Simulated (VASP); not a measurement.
Calculation: PBE GGA, VASP's PBE PAW potentials (set 64) (plane waves; VASP). For the first row: Settings: 520 eV cut-off, 11×11×11 Γ-centred mesh, Gaussian smearing of 0.050 eV, potentials Mg O.

```tsv
system	energy (eV/atom)
MgO (rock salt)	-5.9559
Mg atom	-0.0009
O atom	-1.9053
```

Atoms are spin-polarised in a large box without symmetry, with the spin fixed by Hund's rule, and may not be in the lowest state of each functional; no zero-point energy is added.

**Question.** What is the cohesive energy per atom of MgO?

**Answer.** The references average (1×(-0.0009) + 1×(-1.9053))/2 = -0.9531 eV, so the cohesive energy is -0.9531 − (-5.9559) = 5.003 eV/atom. Measured: 5.200 eV/atom at 0 K (as given by Daniel Mejia-Rodriguez et al., Physical Review B (2018), arXiv:1807.09216; static lattice: zero-point vibration energy added).
